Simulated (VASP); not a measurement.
**LiMg5: relaxation of cell and atoms with r2SCAN**

Crystal: LiMg5.

```
Li Mg
1.0
     5.47299    0.00000    0.00000
    -2.73650    4.73975    0.00000
     0.00000    0.00000    5.06996
Li Mg
1 5
Cartesian
  0.0000 0.0000 2.5350
  -1.8373 3.1824 0.0000
  3.6747 0.0000 0.0000
  0.8992 1.5574 0.0000
  2.7365 1.5799 2.5350
  0.0000 3.1598 2.5350
```

| Quantity | Value |
| --- | --- |
| Program | VASP 6.6.1 |
| Task | relaxation of cell and atoms |
| Functional | r2SCAN |
| Potentials or basis | VASP PAW PBE potentials, release 64 (Li_sv, Mg) |
| Cutoff | 600 eV |
| k mesh | 6 × 6 × 6 |
| Occupations | gaussian, width 0.1 eV |
| Spin | no spin polarisation |
| Dipole correction | no |
| Further INCAR settings | ALGO = Normal; EDIFF = 1e-06; IBRION = 2; EDIFFG = -0.02; NSW = 90; ISIF = 3 |

```yaml
Relaxed_volume: 21.80 Å³/atom
Relaxed_cell: a = 5.451 Å, b = 5.451 Å, c = 5.084 Å, α = 90.00°, β = 90.00°, γ = 120.00°
Space_group_after_relaxing_to_0.05_Å: P-62m (No. 189)
Energy_gained_by_relaxing: 0.2 meV/atom
Ionic_steps: 3
Pressure_after_relaxing: 0.1 GPa
Largest_force_after_relaxing: 0.010 eV/Å
```

Forces in eV/Å, atoms in the order of the input:
```
Li   0.000  0.000  0.000
Mg   0.005 -0.009  0.000
Mg  -0.010  0.000  0.000
Mg   0.005  0.009  0.000
Mg   0.000  0.000  0.000
Mg   0.000  0.000  0.000
```

Stress tensor (GPa, compression positive):
```
0.05 0.00 0.00
0.00 0.05 0.00
0.00 0.00 0.14
```

Step by step:
```
step  energy change (eV)  largest force (eV/Å)  pressure (GPa)  volume (Å³)
   1              0.0000                0.0184           -0.11       131.52
   2             -0.0007                0.0149           -0.03       131.23
   3             -0.0011                0.0103            0.08       130.83
```

Final structure:
```cif
data_structure
_symmetry_space_group_name_H-M 'P 1'
_symmetry_Int_Tables_number 1
_cell_length_a 5.4511
_cell_length_b 5.4511
_cell_length_c 5.0838
_cell_angle_alpha 90.000
_cell_angle_beta 90.000
_cell_angle_gamma 120.000
_cell_volume 130.83
loop_
_atom_site_label
_atom_site_type_symbol
_atom_site_fract_x
_atom_site_fract_y
_atom_site_fract_z
_atom_site_occupancy
Li1 Li 0.00000 0.00000 0.50000 1
Mg1 Mg 0.00000 0.67104 0.00000 1
Mg2 Mg 0.67104 0.00000 0.00000 1
Mg3 Mg 0.32896 0.32896 0.00000 1
Mg4 Mg 0.66667 0.33333 0.50000 1
Mg5 Mg 0.33333 0.66667 0.50000 1
```

Levels at points of the mesh, in eV from the Fermi level:
| k point | band 4 | band 5 | band 6 | band 7 | band 8 | band 9 | band 10 |
| --- | --- | --- | --- | --- | --- | --- | --- |
| (0.00, 0.00, 0.00) | -0.60 | -0.47 | -0.47 | -0.45 | -0.06 | -0.06 | 0.48 |
| (0.50, 0.00, 0.00) | -2.02 | -1.65 | 0.04 | 0.21 | 0.79 | 1.26 | 3.31 |
| (0.00, 0.00, 0.50) | 0.29 | 0.49 | 0.71 | 0.71 | 0.84 | 0.84 | 1.24 |
| (0.50, 0.00, 0.50) | -3.89 | -3.13 | -1.06 | -0.74 | -0.06 | 0.79 | 5.53 |

Wall time 5 min on 1 thread of Intel(R) Xeon(R) Platinum 8488C (Sapphire Rapids), with other jobs on the host, peak memory 0.35 GiB.

Caveat: the cutoff is under 1.25 times the usual one of these potentials, so pressure, stress and relaxed cells hold a basis-set (Pulay) error; the PAW data sets were made with another functional, which shifts forces and pressure a little.
